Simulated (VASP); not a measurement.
# LiZnInF6 (P321) in VASP: electric field gradients with r2SCAN

Aim: the electric field gradients of LiZnInF6 with r2SCAN.

Everything below comes from runs of VASP 6.6.1. Logs are shortened: lines on timing, memory, paths and dates and some standing lists are left out, and cuts for length are marked.

## 1. The cell of the first run

It takes space group P321 (No. 150, trigonal). Conventional cell: a = 9.100 Å, b = 9.100 Å, c = 4.694 Å, α = 90.00°, β = 90.00°, γ = 120.00°. Within 2.7 Å of Li (site symmetry 2) lie 6 F at 2.03 to 2.19 Å. Within 2.7 Å of Zn (site symmetry 2) lie 6 F at 2.05 to 2.12 Å. Within 2.8 Å of In (site symmetry 32) lie 6 F at 2.11 Å. Within 2.8 Å of In (site symmetry 3) lie 6 F at 2.11 Å. Within 2.7 Å of F (site symmetry 1) lie 1 Zn at 2.05 Å and 1 In at 2.11 Å and 1 Li at 2.19 Å. F (site symmetry 1) has 1 Li at 2.03 Å and 1 In at 2.11 Å and 1 Zn at 2.12 Å and 12 F at 2.74 to 3.18 Å within 3.2 Å. Within 3.2 Å of F (site symmetry 1) lie 1 Zn at 2.10 Å and 1 In at 2.11 Å and 1 Li at 2.12 Å and 12 F at 2.86 to 3.14 Å.

## 2. Electric field gradients, r2SCAN

Input file POSCAR:

```
LiZnInF6
1.0
    9.1001346739      0.0000000000      0.0000000000
   -4.5500673370      7.8809478055      0.0000000000
    0.0000000000      0.0000000000      4.6944840000
Li Zn In F
3 3 3 18
Direct
    0.6942380000      0.0000000000      0.5000000000
    0.0000000000      0.6942380000      0.5000000000
    0.3057620000      0.3057620000      0.5000000000
    0.3547620000      0.0000000000      0.0000000000
    0.0000000000      0.3547620000      0.0000000000
    0.6452380000      0.6452380000      0.0000000000
    0.0000000000      0.0000000000      0.0000000000
    0.3333333333      0.6666666667      0.4945700000
    0.6666666667      0.3333333333      0.5054300000
    0.1070790000      0.5657190000      0.2539840000
    0.4342810000      0.5413600000      0.2539840000
    0.5657190000      0.1070790000      0.7460160000
    0.4586400000      0.8929210000      0.2539840000
    0.5413600000      0.4342810000      0.7460160000
    0.8929210000      0.4586400000      0.7460160000
    0.1048690000      0.2288290000      0.2330970000
    0.7711710000      0.8760400000      0.2330970000
    0.2288290000      0.1048690000      0.7669030000
    0.1239600000      0.8951310000      0.2330970000
    0.8760400000      0.7711710000      0.7669030000
    0.8951310000      0.1239600000      0.7669030000
    0.4408750000      0.2130350000      0.2644440000
    0.7869650000      0.2278400000      0.2644440000
    0.2130350000      0.4408750000      0.7355560000
    0.7721600000      0.5591250000      0.2644440000
    0.2278400000      0.7869650000      0.7355560000
    0.5591250000      0.7721600000      0.7355560000
```

Input file INCAR.step1:

```
SYSTEM = LiZnInF6
PREC = Accurate
ENCUT = 520
ISMEAR = -1
SIGMA = 0.02
LREAL = Auto
LASPH = .True.
NELM = 100
NBANDS = 124
GGA = PE
ALGO = Normal
EDIFF = 1E-4
LWAVE = .True.
LCHARG = .False.
```

Input file INCAR.step2:

```
SYSTEM = LiZnInF6
PREC = Accurate
ENCUT = 520
EDIFF = 1E-8
ISMEAR = -1
SIGMA = 0.02
LREAL = Auto
LASPH = .True.
NELM = 100
ALGO = Normal
ISIF = 2
LWAVE = .False.
LCHARG = .False.
METAGGA = R2SCAN
LMIXTAU = .True.
LEFG = .True.
NBANDS = 124
ISTART = 1
```

Input file KPOINTS:

```
regular mesh
0
Gamma
  3 3 5
  0 0 0
```

Potentials or basis: VASP PAW PBE potentials, release 64 (Li_sv, Zn, In_d, F).

On the command line:

```sh
cat potpaw_PBE.64/Li_sv/POTCAR potpaw_PBE.64/Zn/POTCAR potpaw_PBE.64/In_d/POTCAR potpaw_PBE.64/F/POTCAR > POTCAR
cp INCAR.step1 INCAR
mpirun -np 1 vasp_std > vasp.out
cp INCAR.step2 INCAR
mpirun -np 1 vasp_std > vasp.out
```

OUTCAR:

```text
SYSTEM = LiZnInF6
   PREC = Accurate
   ENCUT = 520
   EDIFF = 1E-8
   ISMEAR = -1
   LREAL = Auto
   LASPH = .True.
   NELM = 100
   ISIF = 2
   METAGGA = R2SCAN
   ISTART = 1

 ion  position               nearest neighbor table
   1  0.694  0.000  0.500-  21 2.03  17 2.03  27 2.12  23 2.12  13 2.19  12 2.19   9 3.17   8 3.17

   2  0.000  0.694  0.500-  20 2.03  19 2.03  26 2.12  25 2.12  10 2.19  15 2.19   8 3.17   9 3.17

   3  0.306  0.306  0.500-  16 2.03  18 2.03  22 2.12  24 2.12  14 2.19  11 2.19   9 3.17   8 3.17
[... 14 lines left out ...]
  14  0.541  0.434  0.746-   6 2.05   9 2.11   3 2.19
  15  0.893  0.459  0.746-   5 2.05   9 2.11   2 2.19
[... 10 lines left out ...]
  26  0.228  0.787  0.736-   4 2.10   8 2.11   2 2.12
  27  0.559  0.772  0.736-   6 2.10   8 2.11   1 2.12

  LATTYP: Found a hexagonal cell.
 ALAT       =     9.1001346739
 C/A-ratio  =     0.5158697281

  Lattice vectors:

 A1 = (   9.1001346739,   0.0000000000,   0.0000000000)
 A2 = (  -4.5500673370,   7.8809478055,   0.0000000000)
 A3 = (   0.0000000000,   0.0000000000,   4.6944840000)

Analysis of symmetry for initial positions (statically):
=====================================================================
 Subroutine PRICEL returns:
 Original cell was already a primitive cell.

 Routine SETGRP: Setting up the symmetry group for a
 hexagonal supercell.

 Subroutine GETGRP returns: Found  6 space group operations
 (whereof  6 operations were pure point group operations)
 out of a pool of 24 trial point group operations.

The static configuration has the point symmetry D_3 .

Analysis of symmetry for dynamics (positions and initial velocities):
=====================================================================
 Subroutine PRICEL returns:
 Original cell was already a primitive cell.

 Routine SETGRP: Setting up the symmetry group for a
 hexagonal supercell.

 Subroutine GETGRP returns: Found  6 space group operations
 (whereof  6 operations were pure point group operations)
 out of a pool of 24 trial point group operations.

The dynamic configuration has the point symmetry D_3 .

 Subroutine INISYM returns: Found  6 space group operations
 (whereof  6 operations are pure point group operations),
 and found     1 'primitive' translations

----------------------------------------------------------------------------------------

                                     Primitive cell

  volume of cell :     336.6775

  direct lattice vectors                    reciprocal lattice vectors
     9.100134674  0.000000000  0.000000000     0.109888484  0.063444146  0.000000000
    -4.550067337  7.880947805  0.000000000     0.000000000  0.126888291  0.000000000
     0.000000000  0.000000000  4.694484000     0.000000000  0.000000000  0.213015957

  length of vectors
     9.100134674  9.100134674  4.694484000     0.126888291  0.126888291  0.213015957

  position of ions in fractional coordinates (direct lattice)
     0.694238000  0.000000000  0.500000000
     1.000000000  0.694238000  0.500000000
     0.305762000  0.305762000  0.500000000
     0.354762000  0.000000000  0.000000000
     1.000000000  0.354762000  0.000000000
     0.645238000  0.645238000  0.000000000
[... 19 lines left out ...]
     0.227840000  0.786965000  0.735556000
     0.559125000  0.772160000  0.735556000

  ion indices of the primitive-cell ions
   primitive index   ion index
                 1           1
                 2           2
                 3           3
                 4           4
                 5           5
                 6           6
[... 19 lines left out ...]
                26          26
                27          27

----------------------------------------------------------------------------------------
[... 39 lines left out ...]
   number of dos      NEDOS =    301   number of ions     NIONS =     27
   total plane-waves  NPLWV = 176400
   dimension x,y,z NGX =    70 NGY =   70 NGZ =   36
   dimension x,y,z NGXF=   140 NGYF=  140 NGZF=   72
   ions per type =               3   3   3  18
   NGX,Y,Z   is equivalent  to a cutoff of  12.79, 12.79, 12.75 a.u.
   NGXF,Y,Z  is equivalent  to a cutoff of  25.58, 25.58, 25.50 a.u.
 SYSTEM =  LiZnInF6
   PREC   = accura    normal or accurate (medium, high low for compatibility)
   ISTART =      1    job   : 0-new  1-cont  2-samecut
   ICHARG =      0    charge: 1-file 2-atom 10-const
   ISPIN  =      1    spin polarized calculation?
   LNONCOLLINEAR =      F non collinear calculations
   LSORBIT =      F    spin-orbit coupling
   LASPH  =      T    aspherical Exc in radial PAW
   ENCUT  =  520.0 eV  38.22 Ry    6.18 a.u.  16.92 16.92  8.73*2*pi/ulx,y,z
   NELM   =    100;   NELMIN=  2; NELMDL=  0     # of ELM steps
   EDIFF  = 0.1E-07   stopping-criterion for ELM
   LREAL  =      T    real-space projection
   EDIFFG = 0.1E-06   stopping-criterion for IOM
   NSW    =      0    number of steps for IOM
   IBRION =     -1    ionic relax: 0-MD 1-quasi-New 2-CG
   NFREE  =      0    steps in history (QN), initial steepest desc. (CG)
   ISIF   =      2    stress and relaxation
   ISYM   =      2    0-nonsym 1-usesym 2-fastsym
   POTIM  = 0.5000    time-step for ionic-motion
   TEBEG  =    0.0;   TEEND  =   0.0 temperature during run
   PSTRESS=    0.0 pullay stress
   NELECT =     210.0000    total number of electrons
   NUPDOWN=      -1.0000    fix difference up-down
   EMIN   =  10.00;   EMAX   =-10.00  energy-range for DOS
   EFERMI =   0.00;   METHOD = LEGACY
   ISMEAR =    -1;   SIGMA  =   0.02  broadening in eV -4-tet -1-fermi 0-gaus
   EFERMI_NEDOS =   21; number of points for ismear=-14 and -15
   IALGO  =     38    algorithm
   IMIX   =      4    mixing-type and parameters
     AMIX     =   0.40;   BMIX     =  1.00
     AMIX_MAG =   1.60;   BMIX_MAG =  1.00
  volume/ion in A,a.u.               =      12.47        84.15
  Fermi-wavevector in a.u.,A,eV,Ry     =   1.398760  2.643273 26.620202  1.956530
  Thomas-Fermi vector in A             =   2.521886
   LORBIT       =      0    0 simple, 1 ext, 2 COOP (PROOUT), +10 PAW based schemes
   METAGGA = R2SCAN    functional components
   LHFCALC =     F    Hartree Fock is set to
   AEXX    =    0.0000 exact exchange contribution
   IVDW    =     0    specifies the selected vdW correction
   LEPSILON=     F    determine dielectric tensor
   LRPA    =     F    only Hartree local field effects (RPA)
 non-spin polarized calculation
  energy-cutoff  :      520.00
  volume of cell :      336.68
 maximum number of plane-waves:      9087
 NGX is ok and might be reduce to    70
   NGX = 33   NGY = 33   NGZ = 17

 number of electron     209.9999917 magnetization

 Free energy of the ion-electron system (eV)
  ---------------------------------------------------
  ext. energy  EPLUGINS =         0.00000000
  ---------------------------------------------------
  free energy    TOTEN  =      -232.60037898 eV

  energy without entropy =     -232.60037898  energy(sigma->0) =     -232.60037898

 E-fermi :  -0.9585     XC(G=0): -10.2093

 val. band max:       -1.5479198450   @ k =   0.3333  -0.0000   0.4000
 cond. band min:       3.1776616422   @ k =   0.0000   0.0000   0.0000
 fundamental gap:      4.7255814872
 Fermi energy:        -0.9584578028

 k-point     1 :       0.0000    0.0000    0.0000
  band No.  band energies     occupation
      1     -44.1928      2.00000
      2     -44.1927      2.00000
      3     -44.1927      2.00000
      4     -23.4546      2.00000
      5     -23.1635      2.00000
      6     -23.1635      2.00000
[... 1309 lines left out ...]
    116       9.7488      0.00000
    117      10.0772      0.00000
 [bands above 117 left out]

------------------------ aborting loop because EDIFF is reached ----------------------------------------

  FORCE on cell =-STRESS in cart. coord.  units (eV):
  Direction    XX          YY          ZZ          XY          YZ          ZX
  --------------------------------------------------------------------------------------
  -------------------------------------------------------------------------------------
  Total      -11.6553385    -11.6553385    -10.1933031      0.0000000      0.0000000     -0.0000000
  in kB      -55.4652965    -55.4652965    -48.5077785      0.0000000      0.0000000     -0.0000000
  external PRESSURE =     -53.1461239 kB  Pullay stress =       0.0000000 kB

 VOLUME and BASIS-vectors are now :
 -----------------------------------------------------------------------------
  energy-cutoff  :      520.00
  volume of cell :      336.68
      direct lattice vectors                 reciprocal lattice vectors
     9.100134674  0.000000000  0.000000000     0.109888484  0.063444146  0.000000000
    -4.550067337  7.880947805  0.000000000     0.000000000  0.126888291  0.000000000
     0.000000000  0.000000000  4.694484000     0.000000000  0.000000000  0.213015957

 POSITION                                       TOTAL-FORCE (eV/Angst)
 -----------------------------------------------------------------------------------
      6.31766      0.00000      2.34724         0.084990     -0.000000     -0.000000
     -3.15883      5.47125      2.34724        -0.042495      0.073604     -0.000000
      1.39124      2.40969      2.34724        -0.042495     -0.073604     -0.000000
      3.22838      0.00000      0.00000         0.080928     -0.000000     -0.000000
     -1.61419      2.79586      0.00000        -0.040464      0.070085     -0.000000
      2.93588      5.08509      0.00000        -0.040464     -0.070085     -0.000000
[... 19 lines left out ...]
     -1.50737      6.20203      3.45306         0.161881      0.036736     -0.032319
      1.57473      6.08535      3.45306        -0.049126     -0.158561     -0.032319
 -----------------------------------------------------------------------------------
    total drift:                                0.000147      0.000255     -0.000005

  FREE ENERGIE OF THE ION-ELECTRON SYSTEM (eV)
  ---------------------------------------------------
  free  energy   TOTEN  =      -232.6003789764 eV

  energy  without entropy=     -232.6003789764  energy(sigma->0) =     -232.60037898

 Electric field gradients (V/A^2)
---------------------------------------------------------------------
 ion       V_xx      V_yy      V_zz      V_xy      V_xz      V_yz
---------------------------------------------------------------------
   1       0.240     0.199    -0.438    -0.003    -0.000    -0.062
   2       0.212     0.226    -0.438    -0.020     0.053     0.031
   3       0.212     0.227    -0.439     0.013    -0.053     0.031
   4      -6.269     4.884     1.384    -0.003    -0.000     0.809
   5       2.099    -3.483     1.384     4.828    -0.701    -0.404
   6       2.100    -3.481     1.381    -4.834     0.701    -0.404
[... 19 lines left out ...]
  26       9.490     3.142   -12.632   -26.839   -28.732    75.091
  27      27.972   -15.339   -12.633    16.162    79.397   -12.662
---------------------------------------------------------------------

 Electric field gradients after diagonalization (V/A^2)
 (convention: |V_zz| > |V_xx| > |V_yy|)
----------------------------------------------------------------------
 ion       V_xx      V_yy      V_zz     asymmetry (V_yy - V_xx)/ V_zz
----------------------------------------------------------------------
   1       0.240     0.204    -0.444       0.081
   2       0.240     0.204    -0.444       0.081
   3       0.234     0.210    -0.444       0.053
   4       5.062     1.207    -6.269       0.615
   5       5.062     1.207    -6.269       0.615
   6       5.068     1.204    -6.272       0.616
[... 19 lines left out ...]
  26     -80.394    -9.472    89.865       0.789
  27     -80.392    -9.472    89.864       0.789
----------------------------------------------------------------------

           NMR quadrupolar parameters

 Cq : quadrupolar parameter    Cq=e*Q*V_zz/h
 eta: asymmetry parameters     (V_yy - V_xx)/ V_zz
 Q  : nuclear electric quadrupole moment in mb (millibarn)
----------------------------------------------------------------------
 ion       Cq(MHz)       eta       Q (mb)
----------------------------------------------------------------------
   1      -0.001       0.081       1.000
   2      -0.001       0.081       1.000
   3      -0.001       0.053       1.000
   4      -0.015       0.615       1.000
   5      -0.015       0.615       1.000
   6      -0.015       0.616       1.000
[... 19 lines left out ...]
  26       0.217       0.789       1.000
  27       0.217       0.789       1.000
----------------------------------------------------------------------
```

Run time: 35 min. Hardware: 1 thread of Intel Xeon 6975P-C (Granite Rapids), shared host; peak memory 0.66 GiB.

What came out:

| Quantity | Value |
| --- | --- |
| Free energy | -232.6004 eV |
| Largest force | 0.225 eV/Å |
| Band gap on the k mesh | 4.73 eV (least direct gap 4.73 eV) |
| Largest electric field gradient by atom | Li -0.4; Zn -6.3; In +53.0, +33.3 (each value once); F +94.0, -81.7, +89.9 (each value once) V/Å² |

Forces in eV/Å, atoms in the order of the input:
```
Li   0.085  0.000  0.000
Li  -0.042  0.074  0.000
Li  -0.042 -0.074  0.000
Zn   0.081  0.000  0.000
Zn  -0.040  0.070  0.000
Zn  -0.040 -0.070  0.000
In   0.000  0.000  0.000
In   0.000  0.000  0.032
In   0.000  0.000 -0.032
F    0.191 -0.078  0.033
F   -0.028  0.205  0.033
F   -0.163  0.126 -0.033
F   -0.163 -0.126  0.033
F    0.191  0.078 -0.033
F   -0.028 -0.205 -0.033
F   -0.095 -0.116 -0.168
F    0.148 -0.025 -0.168
F   -0.053 -0.140  0.168
F   -0.053  0.140 -0.168
F   -0.095  0.116  0.168
F    0.148  0.025  0.168
F    0.162 -0.037  0.032
F   -0.049  0.159  0.032
F   -0.113  0.122 -0.032
F   -0.113 -0.122  0.032
F    0.162  0.037 -0.032
F   -0.049 -0.159 -0.032
```

Electric field gradients, principal values (V/Å²):
| atom | least | middle | greatest (by size) |
| --- | --- | --- | --- |
| 1 Li | 0.204 | 0.240 | -0.444 |
| 2 Li | 0.204 | 0.240 | -0.444 |
| 3 Li | 0.210 | 0.234 | -0.444 |
| 4 Zn | 1.207 | 5.062 | -6.269 |
| 5 Zn | 1.207 | 5.062 | -6.269 |
| 6 Zn | 1.204 | 5.068 | -6.272 |
| 7 In | -26.471 | -26.479 | 52.950 |
| 8 In | -16.628 | -16.629 | 33.257 |
| 9 In | -16.628 | -16.629 | 33.257 |
| 10 F | -12.702 | -81.295 | 93.997 |
| 11 F | -12.704 | -81.295 | 93.999 |
| 12 F | -12.702 | -81.295 | 93.997 |
| 13 F | -12.704 | -81.294 | 93.999 |
| 14 F | -12.704 | -81.295 | 93.999 |
| 15 F | -12.704 | -81.294 | 93.999 |
| 16 F | 19.007 | 62.718 | -81.726 |
| 17 F | 19.007 | 62.717 | -81.724 |
| 18 F | 19.007 | 62.718 | -81.726 |
| 19 F | 19.006 | 62.720 | -81.725 |
| 20 F | 19.007 | 62.717 | -81.724 |
| 21 F | 19.006 | 62.720 | -81.725 |
| 22 F | -9.471 | -80.394 | 89.865 |
| 23 F | -9.472 | -80.394 | 89.865 |
| 24 F | -9.471 | -80.394 | 89.865 |
| 25 F | -9.472 | -80.392 | 89.864 |
| 26 F | -9.472 | -80.394 | 89.865 |
| 27 F | -9.472 | -80.392 | 89.864 |

Caveat: the cutoff is under 1.25 times the usual one of these potentials, so pressure, stress and relaxed cells hold a basis-set (Pulay) error; without QUAD_EFG the Cq values of the log hold for a quadrupole moment of 1 mb, not for the nuclei; the PAW data sets were made with another functional, which shifts forces and pressure a little; spin-orbit coupling is left out, which moves the levels of the heavy elements.
